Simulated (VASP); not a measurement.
Input of a VASP 6.6.1 run:

File INCAR:

```
SYSTEM = HfPt
PREC     = Accurate       ! precision mode
ENCUT    = 520            ! plane-wave cutoff, eV
EDIFF    = 1E-6           ! SCF threshold, eV
ISMEAR   = 0              ! smearing method
SIGMA    = 0.05           ! smearing width, eV
LREAL    = .False.        ! projectors in reciprocal space
LASPH    = .True.         ! aspherical terms in the spheres
NELM     = 60             ! most SCF steps
ALGO     = Fast           ! electronic algorithm
ISIF     = 2              ! what is computed and relaxed
LWAVE    = .False.        ! write WAVECAR
LCHARG   = .True.         ! write CHGCAR
LDIPOL   = .True.       
IDIPOL   = 3            
DIPOL    = 0.5 0.5 0.500
GGA      = PE             ! functional
LELF     = .True.         ! ELF
LVHAR    = .True.       
LVACPOTAV= .True.
```

File KPOINTS:

```
Automatic mesh
0
Gamma
  8 8 1
  0 0 0
```

Contents of POSCAR:

```
HfPt
1.0
    3.3697090200      0.0000000000      0.0000000000
   -1.6848545100      5.1601461600      0.0000000000
    0.0000000000      0.0000000000     25.6578430000
Hf Pt
6 6
Direct
    0.8576937700      0.7153875400      0.2923082817
    0.1423062300      0.2846124600      0.3753849690
    0.8576937700      0.7153875400      0.4584616563
    0.1423062300      0.2846124600      0.5415383437
    0.8576937700      0.7153875400      0.6246150310
    0.1423062300      0.2846124600      0.7076917183
    0.5931165800      0.1862331600      0.2923082817
    0.4068834200      0.8137668400      0.3753849690
    0.5931165800      0.1862331600      0.4584616563
    0.4068834200      0.8137668400      0.5415383437
    0.5931165800      0.1862331600      0.6246150310
    0.4068834200      0.8137668400      0.7076917183
```

Potentials or basis: VASP PAW PBE potentials, release 64 (Hf_pv, Pt).

Command:

```bash
$ cat potpaw_PBE.64/Hf_pv/POTCAR potpaw_PBE.64/Pt/POTCAR > POTCAR
$ mpirun -np 1 vasp_std > vasp.out
```

Predict the work function of the upper face.

4.18 eV.

Predict the work function of the lower face.

4.18 eV.

What does it give for the band gap on the k mesh?

None (metal or under the smearing width).

Forces in eV/Å, atoms in the order of the input:
```
Hf   0.000  0.423  0.652
Hf   0.000 -0.013 -0.821
Hf   0.000 -0.084  0.023
Hf   0.000  0.084 -0.023
Hf   0.000  0.013  0.821
Hf   0.000 -0.423 -0.652
Pt   0.000 -0.091  0.238
Pt   0.000 -0.229 -0.474
Pt   0.000 -0.137 -0.068
Pt   0.000  0.137  0.068
Pt   0.000  0.229  0.474
Pt   0.000  0.091 -0.238
```

Spin-orbit coupling is left out, which matters for the levels of Hf, Pt.

The VASP run behind this needed 39 min on one MPI rank of Intel Xeon Platinum 8375C (Ice Lake). The host was shared, so the time is rough.
